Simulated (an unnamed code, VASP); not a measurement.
# AlAs in two plane-wave programs, part 2 of 2

Wanted: the spread between two codes on one cell, functional and k mesh. The cell is taken from a series of runs on this material, whose earlier steps may have relaxed, scaled, displaced or heated it; both programs get it as it stands.

VASP 6.6.1 and the unnamed code.

So far: Set-up; VASP: zone-centre phonons, PBE.

### Step 3. The unnamed code: zone-centre phonons, PBE

Level of this step: the unnamed code beside VASP: Kohn-Sham DFT, plane waves, PBE (unnamed code).

The unnamed code runs on its PAW soft_1 files.

The same cell, functional and mesh now go to the unnamed code, which takes its cutoff from its data sets.

File input.yaml:

```yaml
crystal:
  lattice:
    - [0.0, 2.8298699496, 2.9785800523]
    - [2.8298699496, 0.0, 2.9785800523]
    - [2.8298699496, 2.8298699496, 0.0]
  atoms:
    - { symbol: Al, position: [0.0, 0.0, 0.0] }
    - { symbol: As, position: [0.75, 0.75, 0.75] }
kpoints:
  mp_grid: { grid: [12, 12, 12] }
hamiltonian:
  xc: pbe
  pseudopotentials: { kind: paw, paw: { folder: soft_1 } }
scf:
  occupations: { method: fixed }
output:
  eigenvalues: true
phonons:
  method: dfpt
  dielectric: true
  rigid_motions: translations
```

Command:

```sh
> dft run input.yaml --threads 4 --pin off --max-ram 10240MiB --backend cpu --events-out ev --progress --plain --runs-dir out
```

Numbers of over 12 decimals in the logs are rounded to 6 here.

The program printed:

```text
Engine: dft, aarch64-unknown-linux-gnu
Pseudopotentials: kind: paw
Pseudopotential: Al, paw, valence charge 3, recommended cutoff 420 eV (normal), soft_1/Al.paw
Pseudopotential: As, paw, valence charge 15, recommended cutoff 420 eV (normal), soft_1/As.paw
Functional definition: PBE
  parameter kappa = 0.804
  parameter beta = 0.066725
  exchange = pbe_x(kappa = kappa, mu = beta*pi^2/3)
  correlation = pbe_c(beta = beta)
Crystal: 2 atoms, lattice volume = 47.706 Å³
Basis set: ecut = 420 eV, 909 PW (Γ), exchange–correlation on 60×60×60 points (8 copies of the dense FFT grid, shifted against one another)
Bands: 13, of which v1, the nominal top of the filled ones, is band 9 counted from 1 (8 counted from 0)
Symmetry: 8 space group operations
k-points: 868 of 1728 (irreducible under 1 space group operation, time reversal used)
Non-local potential: Al, projectors of the file, l = 0: 2, l = 1: 2, l = 2: 1
Non-local potential: As, projectors of the file, l = 0: 2, l = 1: 2, l = 2: 3, l = 3: 1
PAW form: soft (Blöchl's): semilocal exchange-correlation on the pseudo side does not see the compensation charge
PAW one-centre angular grid: Al, 110 points (default); XC on 64 Gauss nodes
PAW one-centre angular grid: As, 590 points (default); XC on 64 Gauss nodes
Initial density: superposition of atomic densities (chi_scale 0.1, normalization cell, long waves kept (reshape's long-wave potential 0.00 eV rms))
Initial wavefunctions: pseudopotential atomic-orbital guess
Functional: x = pbe(κ = 0.804, μ = 0.219515), c = pbe(β = 0.066725)
SCF iter   1: F=—  HF=-5394.723029 eV  |F-HF|=—  |Δ(HF+E_count)|=         —  Δρ=3.45e-2  dr2=6.48e-1  ethr=3.10e-3  ⟨swp⟩=4.7  Hψ=58146  notcnv=0  defer=1588
preconditioner: auto → none  [insulator: Δε(μ)=1.680 eV  Ē_g=9.818 eV  n_scr=14 (ndim 8)  ℏωp=15.2 eV  f_vac=0.000  ε∞_Penn≈3.4]
SCF iter   2: F=—  HF=-5394.616565 eV  |F-HF|=—  |Δ(HF+E_count)|=   1.06e-1  Δρ=1.59e-2  dr2=9.07e-2  ethr=3.10e-3  ⟨swp⟩=2.1  Hψ=20275  notcnv=0  defer=1632
SCF iter   3: F=—  HF=-5394.609417 eV  |F-HF|=—  |Δ(HF+E_count)|=   7.15e-3  Δρ=4.28e-3  dr2=1.03e-2  ethr=5.04e-4  ⟨swp⟩=3.0  Hψ=20911  notcnv=0  defer=1657
SCF iter   4: F=—  HF=-5394.606749 eV  |F-HF|=—  |Δ(HF+E_count)|=   2.67e-3  Δρ=7.54e-4  dr2=1.42e-4  ethr=5.70e-5  ⟨swp⟩=2.0  Hψ=20835  notcnv=0  defer=1735
SCF iter   5: F=—  HF=-5394.606795 eV  |F-HF|=—  |Δ(HF+E_count)|=   4.62e-5  Δρ=2.02e-4  dr2=7.85e-6  ethr=7.91e-7  ⟨swp⟩=2.4  Hψ=15878  notcnv=0  defer=1735
SCF iter   6: F=—  HF=-5394.606802 eV  |F-HF|=—  |Δ(HF+E_count)|=   7.02e-6  Δρ=2.13e-5  dr2=1.16e-7  ethr=4.36e-8  ⟨swp⟩=2.1  Hψ=14102  notcnv=0
SCF iter   7: F=—  HF=-5394.606802 eV  |F-HF|=—  |Δ(HF+E_count)|=   1.75e-7  Δρ=1.77e-6  dr2=1.80e-9  ethr=6.42e-10  ⟨swp⟩=2.0  Hψ=19096  notcnv=0
SCF iter   8: F=-5394.606802 eV  HF=-5394.606802 eV  |F-HF|=2.55e-11  |Δ(HF+E_count)|=   1.90e-9  Δρ=2.17e-7  dr2=2.17e-11  ethr=1.00e-12  ⟨swp⟩=8.2  Hψ=69373  notcnv=0
SCF 1 converged in 8 iterations: F = -5394.606802 eV  dr2 = 2.17e-11
  greatest PAW one-centre occupation: 0.999 electrons in one spin orbital (limit 2), on the As atom at site 1 (counted from 0), in its partial waves of l = 2
NSCF: frozen V_eff on 3 k-points
DFPT response loops at Γ: preconditioner auto → none (the input reference at scf.mixing.eps_inf says where Resta's filter doesn't serve); β = 0.50; Broyden in place of MSR1
── the response to a field inside a basis, on 12×12×12 k-points: an SCF that follows is theirs, and a resumed run solves both again ──
Bands: 10, of which v1, the nominal top of the filled ones, is band 9 counted from 1 (8 counted from 0)
k-points: 468 of 1728 (irreducible under 2 space group operations, time reversal used)
Initial density: handed on by an earlier stage of this run
Initial wavefunctions: pseudopotential atomic-orbital guess (no wavefunctions were taken with the density)
Eigensolver: Dense (468 Hₖ)
SCF iter   1: F=—  HF=-5394.605681 eV  |F-HF|=—  |Δ(HF+E_count)|=         —  Δρ=6.53e-5  dr2=7.40e-7  ethr=1.00e-1
preconditioner: auto → none  [insulator: Δε(μ)=1.444 eV  Ē_g=7.485 eV  n_scr=14 (ndim 8)  ℏωp=15.2 eV  f_vac=0.007  ε∞_Penn≈5.1]
SCF iter   2: F=—  HF=-5394.605682 eV  |F-HF|=—  |Δ(HF+E_count)|=   8.83e-7  Δρ=3.62e-5  dr2=2.54e-7  ethr=4.11e-9
SCF iter   3: F=-5394.605683 eV  HF=-5394.605683 eV  |F-HF|=1.17e-8  |Δ(HF+E_count)|=   4.03e-7  Δρ=8.26e-6  dr2=2.61e-8  ethr=1.41e-9
SCF 1 converged in 3 iterations: F = -5394.605683 eV  dr2 = 2.61e-8
DFPT response loops at Γ: mixed as the last ones told, above
WARN: field response: ε∞ stands inside a basis, on 12×12×12 points; the force constants stand on the 12×12×12 k-mesh, whose period is 12.42 times the interband length at k = (0.0000, 0.0000, 0.0000), direct gap 1.548 eV, under 14: take them and everything formed from them as unconverged, and compare with a denser kpoints.mp_grid
SCF converged after 8 iterations
Free energy (F): -5394.606802 eV
Harris-Foulkes:  -5394.606802 eV  (|F-HF|=2.55e-11)
Internal energy: -5394.606802 eV  (E = F + TS)
E sigma→0 (E₀):  -5394.606802 eV
Fermi energy:    5.673564 eV
--- Per-component energies (eV) ---
  E_band       = -279.580308
  E_kinetic    = 119.499296
  E_local      = -2418.619470  (includes V_loc(G=0)·N_el)
  E_nonlocal   = -383.323198
  E_hartree    = 1310.613567
  E_xc         = -107.666248
  E_vxc        = -102.358743  (∫ρ·V_xc dr)
  E_paw        = -2482.960050  (= ΣΔE_a)
  E_vpaw       = -116.005621  (= ΣTr[D̂ρ^β])
  E_aug_tail   = -0.000009  (compensation charges beyond the density's cutoff)
  E_ewald      = -1432.150691
  E_smearing   = -0.000000  (= −TS)
  E_closure    = -0.000000  (closes the sum)
  Σ components = -5394.606802   (vs F -5394.606802, Δ=0.00e0)
--- Band table (eV; the first three rows and the last of 868) ---
  k-point 0: bands = [... 5 lower, -6.0018, 5.4076, 5.6736, 5.6736, 7.2218, 9.7815, 9.7815, 9.8672]
  k-point 1: bands = [... 5 lower, -5.9378, 4.7712, 5.4291, 5.6117, 7.7946, 9.8266, 9.9137, 10.0348]
  k-point 2: bands = [... 5 lower, -5.7517, 3.5144, 5.2148, 5.4603, 8.1294, 10.1576, 10.2244, 10.6179]
  k-point 867: bands = [... 5 lower, -4.6992, 0.2445, 4.5958, 5.0031, 7.4922, 10.1096, 10.4305, 13.2572]
--- Phonons (Γ-DFPT): 4 representative perturbations + reference, on 868 of 1728 k-points (Σ response iterations 12) ---
  k mesh reduced under 1 symmetry operation, with k and −k counted as one. Each operation leaves every solved perturbation unchanged. A smaller set is not considered because the run solves the response to a homogeneous field
  ASR residual: 1.275e-4 → 0.000e0 eV/Å²; symmetrization residual: 1.771e-6 eV/Å²
  ASR residual per site (eV/Å²): 2.91e-5 1.28e-4
  Γ frequencies (cm⁻¹): 0.00 0.00 0.00 337.02 337.02 340.23
  ε∞ (high-frequency dielectric tensor):
        9.586985    -0.000000     0.000000
       -0.000000     9.586985     0.000000
        0.000000     0.000000     9.880800
  ε⁰ (static dielectric tensor: ions relaxed, cell fixed):
       11.608208    -0.000000     0.000000
       -0.000000    11.608208     0.000000
        0.000000     0.000000    12.351464
  ε⁰ − ε∞ (ionic part):
        2.021222     0.000000     0.000000
        0.000000     2.021222    -0.000000
        0.000000    -0.000000     2.470664
  softest optical mode at Γ: 337.02 cm⁻¹; the repairs (sum rule, projections) moved no ω² at Γ by more than (0.76 cm⁻¹)²
  Born effective charges Z* (e; rows j = field, columns β = displacement):
    site 0:
         2.10126    0.00000    0.00000
         0.00000    2.10126   -0.00000
         0.00000    0.00000    2.34530
    site 1:
        -2.10126   -0.00000   -0.00000
        -0.00000   -2.10126    0.00000
        -0.00000    0.00000   -2.34530
  Z* charge neutrality: 1.218e-3 e pre-enforcement
  solved inside a basis spanned on kpoints, on 12×12×12 k-points, its susceptibility summed on 16×16×16: ε∞ is read to err by 3.0e-2, Z* by 1.7e-2 e (field_mesh: kpoints solves on kpoints); Z* is corrected for what the basis lacks
  optical modes at Γ without the LO–TO term, one row a degenerate level:
      ω (cm⁻¹)  modes    IR ((D/Å)²/amu)
        337.02      2            10.2699
        340.23      1             6.3970
  optical modes at Γ + LO–TO along q̂ = [1.0000, 0.0000, 0.0000]:
      ω (cm⁻¹)  modes    IR ((D/Å)²/amu)
        337.02      1             5.1349
        340.23      1             6.3970
        370.85      1             5.1349
  optical modes at Γ + LO–TO along q̂ = [0.0000, 1.0000, 0.0000]:
      ω (cm⁻¹)  modes    IR ((D/Å)²/amu)
        337.02      1             5.1349
        340.23      1             6.3970
        370.85      1             5.1349
  optical modes at Γ + LO–TO along q̂ = [0.0000, 0.0000, 1.0000]:
      ω (cm⁻¹)  modes    IR ((D/Å)²/amu)
        337.02      2            10.2699
        380.40      1             6.3970
```

Elapsed: 2 min, on 4 threads of Arm Neoverse V2, shared host; peak memory 2 GiB.

### Step 4. Differences

Known differences besides the potentials themselves: fixed occupations in the unnamed code, narrow Gaussian smearing in VASP; VASP's response is taken on the typed mesh, the unnamed code refines its own for the field response alone; the data sets hold 18 valence electrons in the unnamed code (on its PAW soft_1 files) and 8 in VASP; the cutoff is 420 eV in the unnamed code and 500 eV in VASP. Total energies have different zeros and are not compared.

The two programs side by side:

| quantity | unnamed code | VASP | difference |
| --- | --- | --- | --- |
| ε∞ xx | 9.59 | 9.69 | -1.09 % |
| ε∞ yy | 9.59 | 9.69 | -1.09 % |
| ε∞ zz | 9.88 | 9.96 | -0.75 % |
| Born charge of Al1 (mean of the diagonal) (e) | 2.18 | 2.17 | +0.01 |
| Born charge of As2 (mean of the diagonal) (e) | -2.18 | -2.17 | -0.01 |
| optical mode 1 to 2 (cm⁻¹) | 337.0 | 338.4 | -0.39 % |
| optical mode 3 (cm⁻¹) | 340.2 | 341.7 | -0.42 % |

Modes are paired by rising frequency, not by their patterns, so a pair may set unlike modes beside each other; they are those without the splitting of longitudinal modes.

### Step 5. What came out

```json
{
 "r.m.s. difference of the optical zone-centre modes, each program's sorted by frequency (zone-centre phonons, PBE)": "1.4 cm⁻¹",
 "difference in ε∞ xx (zone-centre phonons, PBE)": "-1.1 %"
}
```

The r.m.s. difference of the optical zone-centre modes, each program's sorted by frequency is 1.4 cm⁻¹ (zone-centre phonons, PBE). The data sets hold unlike numbers of valence electrons (18 in the unnamed code and 8 in VASP), so part of the differences may come from the potentials. Among the rows given in per cent, the largest difference of the zone-centre phonons, PBE pair is in ε∞ xx, -1.1 %. Such differences can come from data sets, numerical settings and the points named under the comparisons, not from the functional's error against experiment.

[Lines on the potential files, build, host, timing and source positions are cut from VASP's logs without a mark.]

[Logs are printed without paths, hosts, clocks, repeated set-up lines and the standing remarks that a program may print on its own settings, such as how far it seeks lower states.]

[Hosts, paths, dates, database ids (printed as entryN), source tags and the programs' standing remarks are cut or masked in the printed files.]

[VASP runs that did not converge can be left out without a line of their own.]
